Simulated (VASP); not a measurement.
# MgCd3 (Pmm2) in VASP: further runs

The runs below take MgCd3 through single point, with PBEsol.

Program: VASP 6.6.1. These are calculated values, not measurements. Logs are shortened: lines on timing, memory, paths and dates and some standing lists are left out, and cuts for length are marked.

## 1. Starting point

The structure is orthorhombic, space group Pmm2 (No. 25). The conventional cell has a = 4.395 Å, b = 4.395 Å, c = 4.395 Å, α = 90.00°, β = 90.00°, γ = 90.00°. Mg (site symmetry mm2) has 12 Cd at 3.06 to 3.15 Å as nearest neighbours. Cd (site symmetry mm2) has 4 Mg at 3.06 to 3.15 Å and 8 Cd at 3.06 to 3.15 Å as nearest neighbours. Cd (site symmetry mm2) is surrounded by 8 Cd at 3.06 to 3.15 Å and 4 Mg at 3.11 Å. Cd (site symmetry mm2) has 4 Mg at 3.11 Å and 8 Cd at 3.11 Å as nearest neighbours.

The cell comes from a database or a generator and needn't be the stable form of this composition.

## 2. Single point, PBEsol

INCAR

```
ALGO = Normal
EDIFF = 1E-6
ENCUT = 520
GGA = PS
ISIF = 2
ISMEAR = -1
LASPH = True
LCHARG = False
LREAL = False
LWAVE = False
NBANDS = 27
NELM = 60
PREC = Accurate
SIGMA = 0.15
```

KPOINTS

```
k-points
0
Gamma
  4 4 4
```

POSCAR

```
MgCd3
1.0
    4.3949822200      0.0000000000      0.0000000000
    0.0000000000      4.3949822200      0.0000000000
    0.0000000000      0.0000000000      4.3949822200
Mg Cd
1 3
Direct
    0.0000000000      0.0000000000      0.0000000000
    0.5000000000      0.5150000000      0.0000000000
    0.5000000000      0.0000000000      0.5000000000
    0.0000000000      0.5000000000      0.5000000000
```

Potentials or basis: VASP PAW PBE potentials, release 64 (Mg, Cd).

Launch:

```
$ cat potpaw_PBE.64/Mg/POTCAR potpaw_PBE.64/Cd/POTCAR > POTCAR
$ mpirun -np 1 vasp_std > vasp.out
```

OUTCAR:

```text
EDIFF = 1E-6
   ENCUT = 520
   GGA = PS
   ISIF = 2
   ISMEAR = -1
   LASPH = True
   LREAL = False
   NELM = 60
   PREC = Accurate

 ion  position               nearest neighbor table
   1  0.000  0.000  0.000-   2 3.06   2 3.06   4 3.11   3 3.11   4 3.11   4 3.11   4 3.11   3 3.11
                             3 3.11   3 3.11   2 3.15   2 3.15
   2  0.500  0.515  0.000-   1 3.06   3 3.06   3 3.06   1 3.06   4 3.11   4 3.11   4 3.11   4 3.11
                             1 3.15   3 3.15   3 3.15   1 3.15
   3  0.500  0.000  0.500-   2 3.06   2 3.06   4 3.11   1 3.11   1 3.11   4 3.11   1 3.11   4 3.11
                             1 3.11   4 3.11   2 3.15   2 3.15
   4  0.000  0.500  0.500-   1 3.11   3 3.11   1 3.11   1 3.11   3 3.11   1 3.11   3 3.11   3 3.11
                             2 3.11   2 3.11   2 3.11   2 3.11

  LATTYP: Found a simple cubic cell.
 ALAT       =     4.3949822200

  Lattice vectors:

 A1 = (   4.3949822200,   0.0000000000,   0.0000000000)
 A2 = (   0.0000000000,   4.3949822200,   0.0000000000)
 A3 = (   0.0000000000,   0.0000000000,   4.3949822200)

Analysis of symmetry for initial positions (statically):
=====================================================================
 Subroutine PRICEL returns:
 Original cell was already a primitive cell.

 Routine SETGRP: Setting up the symmetry group for a
 simple cubic supercell.

 Subroutine GETGRP returns: Found  4 space group operations
 (whereof  4 operations were pure point group operations)
 out of a pool of 48 trial point group operations.

The static configuration has the point symmetry C_2v.

Analysis of symmetry for dynamics (positions and initial velocities):
=====================================================================
 Subroutine PRICEL returns:
 Original cell was already a primitive cell.

 Routine SETGRP: Setting up the symmetry group for a
 simple cubic supercell.

 Subroutine GETGRP returns: Found  4 space group operations
 (whereof  4 operations were pure point group operations)
 out of a pool of 48 trial point group operations.

The dynamic configuration has the point symmetry C_2v.

 Subroutine INISYM returns: Found  4 space group operations
 (whereof  4 operations are pure point group operations),
 and found     1 'primitive' translations

----------------------------------------------------------------------------------------

                                     Primitive cell

  volume of cell :      84.8929

  direct lattice vectors                    reciprocal lattice vectors
     4.394982220  0.000000000  0.000000000     0.227532206  0.000000000  0.000000000
     0.000000000  4.394982220  0.000000000     0.000000000  0.227532206  0.000000000
     0.000000000  0.000000000  4.394982220     0.000000000  0.000000000  0.227532206

  length of vectors
     4.394982220  4.394982220  4.394982220     0.227532206  0.227532206  0.227532206

  position of ions in fractional coordinates (direct lattice)
     0.000000000  0.000000000  0.000000000
     0.500000000  0.515000000  0.000000000
     0.500000000  0.000000000  0.500000000
     0.000000000  0.500000000  0.500000000

  ion indices of the primitive-cell ions
   primitive index   ion index
                 1           1
                 2           2
                 3           3
                 4           4

----------------------------------------------------------------------------------------

 KPOINTS: k-points

Automatic generation of k-mesh.
 Grid dimensions read from file:
 generate k-points for:    4    4    4

 Generating k-lattice:

  Cartesian coordinates                     Fractional coordinates (reciprocal lattice)
     0.056883052  0.000000000  0.000000000     0.250000000  0.000000000  0.000000000
     0.000000000  0.056883052  0.000000000     0.000000000  0.250000000  0.000000000
     0.000000000  0.000000000  0.056883052     0.000000000  0.000000000  0.250000000

  Length of vectors
     0.056883052  0.056883052  0.056883052

  Shift w.r.t. Gamma in fractional coordinates (k-lattice)
     0.000000000  0.000000000  0.000000000

 Subroutine IBZKPT returns following result:
 ===========================================

 Found     27 irreducible k-points:

 Following reciprocal coordinates:
            Coordinates               Weight
  0.000000  0.000000  0.000000      1.000000
  0.250000  0.000000  0.000000      2.000000
  0.000000  0.250000  0.000000      2.000000
  0.000000  0.000000  0.250000      2.000000
  0.500000  0.000000  0.000000      1.000000
  0.000000  0.500000  0.000000      1.000000
[... 16 lines left out ...]
  0.250000  0.250000  0.500000      4.000000
  0.500000  0.500000  0.250000      2.000000
 [... further k-points ...]
   k-points           NKPTS =     27   k-points in BZ     NKDIM =     27   number of bands    NBANDS=     27
   number of dos      NEDOS =    301   number of ions     NIONS =      4
   total plane-waves  NPLWV =  46656
   dimension x,y,z NGX =    36 NGY =   36 NGZ =   36
   dimension x,y,z NGXF=    72 NGYF=   72 NGZF=   72
   ions per type =               1   3
   NGX,Y,Z   is equivalent  to a cutoff of  13.62, 13.62, 13.62 a.u.
   NGXF,Y,Z  is equivalent  to a cutoff of  27.23, 27.23, 27.23 a.u.
 SYSTEM =  unknown system
   PREC   = accura    normal or accurate (medium, high low for compatibility)
   ISTART =      0    job   : 0-new  1-cont  2-samecut
   ICHARG =      2    charge: 1-file 2-atom 10-const
   ISPIN  =      1    spin polarized calculation?
   LNONCOLLINEAR =      F non collinear calculations
   LSORBIT =      F    spin-orbit coupling
   LASPH  =      T    aspherical Exc in radial PAW
   ENCUT  =  520.0 eV  38.22 Ry    6.18 a.u.   8.17  8.17  8.17*2*pi/ulx,y,z
   NELM   =     60;   NELMIN=  2; NELMDL= -5     # of ELM steps
   EDIFF  = 0.1E-05   stopping-criterion for ELM
   LREAL  =      F    real-space projection
   EDIFFG = 0.1E-04   stopping-criterion for IOM
   NSW    =      0    number of steps for IOM
   IBRION =     -1    ionic relax: 0-MD 1-quasi-New 2-CG
   NFREE  =      0    steps in history (QN), initial steepest desc. (CG)
   ISIF   =      2    stress and relaxation
   ISYM   =      2    0-nonsym 1-usesym 2-fastsym
   POTIM  = 0.5000    time-step for ionic-motion
   TEBEG  =    0.0;   TEEND  =   0.0 temperature during run
   PSTRESS=    0.0 pullay stress
   NELECT =      38.0000    total number of electrons
   NUPDOWN=      -1.0000    fix difference up-down
   EMIN   =  10.00;   EMAX   =-10.00  energy-range for DOS
   EFERMI =   0.00;   METHOD = LEGACY
   ISMEAR =    -1;   SIGMA  =   0.15  broadening in eV -4-tet -1-fermi 0-gaus
   EFERMI_NEDOS =   21; number of points for ismear=-14 and -15
   IALGO  =     38    algorithm
   IMIX   =      4    mixing-type and parameters
     AMIX     =   0.40;   BMIX     =  1.00
     AMIX_MAG =   1.60;   BMIX_MAG =  1.00
  volume/ion in A,a.u.               =      21.22       143.22
  Fermi-wavevector in a.u.,A,eV,Ry     =   1.252311  2.366525 21.337788  1.568283
  Thomas-Fermi vector in A             =   2.386217
   LORBIT       =      0    0 simple, 1 ext, 2 COOP (PROOUT), +10 PAW based schemes
   GGA     = PS    functional components
   LHFCALC =     F    Hartree Fock is set to
   AEXX    =    0.0000 exact exchange contribution
   IVDW    =     0    specifies the selected vdW correction
   LEPSILON=     F    determine dielectric tensor
   LRPA    =     F    only Hartree local field effects (RPA)
 non-spin polarized calculation
  energy-cutoff  :      520.00
  volume of cell :       84.89
 maximum number of plane-waves:      2320
 NGX is ok and might be reduce to    36
   NGX = 17   NGY = 17   NGZ = 17

 number of electron      37.9999992 magnetization

 Free energy of the ion-electron system (eV)
  ---------------------------------------------------
  ext. energy  EPLUGINS =         0.00000000
  ---------------------------------------------------
  free energy    TOTEN  =        -5.75113623 eV

  energy without entropy =       -5.65997224  energy(sigma->0) =       -5.70555424

 E-fermi :   2.9212     XC(G=0): -10.6791

 val. band max:        2.8756568828   @ k =   0.2500   0.0000   0.0000
 cond. band min:       3.1544169761   @ k =   0.5000   0.5000   0.5000
 fundamental gap:      0.2787600933
 Fermi energy:         2.9212094150

 k-point     1 :       0.0000    0.0000    0.0000
  band No.  band energies     occupation
      1      -6.8041      2.00000
      2      -6.6546      2.00000
      3      -6.6517      2.00000
      4      -6.6513      2.00000
      5      -6.4111      2.00000
      6      -6.4068      2.00000
[... 19 lines left out ...]
     26       9.8847      0.00000
     27       9.8892      0.00000

 k-point     2 :       0.2500    0.0000    0.0000
  band No.  band energies     occupation
      1      -6.6515      2.00000
      2      -6.6116      2.00000
      3      -6.5056      2.00000
      4      -6.5052      2.00000
      5      -6.3780      2.00000
      6      -6.2603      2.00000
[... 19 lines left out ...]
     26       8.3874      0.00000
     27      10.5394      0.00000

 k-point     3 :       0.0000    0.2500    0.0000
  band No.  band energies     occupation
      1      -6.6508      2.00000
      2      -6.6074      2.00000
      3      -6.5093      2.00000
      4      -6.5051      2.00000
      5      -6.3758      2.00000
      6      -6.2627      2.00000
[... 19 lines left out ...]
     26       8.3889      0.00000
     27      10.5333      0.00000

 k-point     4 :       0.0000    0.0000    0.2500
  band No.  band energies     occupation
      1      -6.6517      2.00000
      2      -6.6098      2.00000
      3      -6.5078      2.00000
      4      -6.5034      2.00000
      5      -6.3745      2.00000
      6      -6.2636      2.00000
[... 19 lines left out ...]
     26       8.3882      0.00000
     27      10.5372      0.00000
[... 516 lines left out ...]
      4      -6.2653      2.00000
      5      -6.2328      2.00000
      6      -6.1953      2.00000
[... 19 lines left out ...]
     26      10.2872      0.00000
     27      10.8077      0.00000

 k-point    23 :       0.2500    0.2500    0.5000
  band No.  band energies     occupation
      1      -6.4934      2.00000
      2      -6.4448      2.00000
      3      -6.2760      2.00000
      4      -6.2635      2.00000
      5      -6.2311      2.00000
      6      -6.1941      2.00000
[... 19 lines left out ...]
     26      10.2499      0.00000
     27      10.8060      0.00000

 k-point    24 :       0.5000    0.5000    0.2500
  band No.  band energies     occupation
      1      -6.5271      2.00000
      2      -6.4157      2.00000
      3      -6.4150      2.00000
      4      -6.4117      2.00000
      5      -6.1881      2.00000
      6      -6.1813      2.00000
[... 19 lines left out ...]
     26      11.7538      0.00000
     27      12.0878      0.00000

 [... further k-points ...]
[... 5 lines left out ...]
  --------------------------------------------------------------------------------------
  -------------------------------------------------------------------------------------
  Total       -0.6998180     -0.7020595     -0.6975243      0.0000000      0.0000000      0.0000000
  in kB      -13.2076120    -13.2499163    -13.1643245      0.0000000      0.0000000      0.0000000
  external PRESSURE =     -13.2072843 kB  Pullay stress =       0.0000000 kB

 VOLUME and BASIS-vectors are now :
 -----------------------------------------------------------------------------
  energy-cutoff  :      520.00
  volume of cell :       84.89
      direct lattice vectors                 reciprocal lattice vectors
     4.394982220  0.000000000  0.000000000     0.227532206  0.000000000  0.000000000
     0.000000000  4.394982220  0.000000000     0.000000000  0.227532206  0.000000000
     0.000000000  0.000000000  4.394982220     0.000000000  0.000000000  0.227532206

 POSITION                                       TOTAL-FORCE (eV/Angst)
 -----------------------------------------------------------------------------------
      0.00000      0.00000      0.00000         0.000000      0.104440      0.000000
      2.19749      2.26342      0.00000         0.000000     -0.169561      0.000000
      2.19749      0.00000      2.19749         0.000000      0.106162      0.000000
      0.00000      2.19749      2.19749         0.000000     -0.041041      0.000000
 -----------------------------------------------------------------------------------
    total drift:                                0.000000      0.000071      0.000000

  FREE ENERGIE OF THE ION-ELECTRON SYSTEM (eV)
  ---------------------------------------------------
  free  energy   TOTEN  =        -5.7511362349 eV

  energy  without entropy=       -5.6599722406  energy(sigma->0) =       -5.70555424
```

Run time: 31 s. Hardware: 1 thread of AMD EPYC 9R14 (Zen 4), shared host; peak memory 0.2 GiB.

Results:

```
Free energy            : -5.7511 eV
Pressure               : -1.3 GPa
Largest force          : 0.170 eV/Å
Band gap on the k mesh : none (metal or under the smearing width)
```

Forces in eV/Å, atoms in the order of the input:
```
Mg   0.000  0.104  0.000
Cd   0.000 -0.170  0.000
Cd   0.000  0.106  0.000
Cd   0.000 -0.041  0.000
```

Levels at points of the mesh, in eV from the Fermi level:
```
           k point  band 17  band 18  band 19  band 20  band 21  band 22
(0.00, 0.00, 0.00)    -0.77    -0.77    -0.77     0.87     0.88     2.59
(0.50, 0.00, 0.00)    -6.20     1.53     1.53     2.20     2.24     2.25
(0.00, 0.50, 0.00)    -6.19     1.52     1.53     2.20     2.26     2.26
(0.00, 0.00, 0.50)    -6.20     1.53     1.53     2.21     2.23     2.25
(0.50, 0.50, 0.00)    -4.05    -4.03    -3.45     3.68     3.70     4.57
(0.00, 0.50, 0.50)    -4.05    -4.04    -3.45     3.69     3.70     4.56
(0.50, 0.00, 0.50)    -4.05    -4.04    -3.46     3.70     3.70     4.53
(0.50, 0.50, 0.50)    -2.33    -2.30    -2.30    -1.77    -1.77    -1.75
```

Caveat: the PAW data sets were made with another functional, which shifts forces and pressure a little.

[end of part 1 of 2]
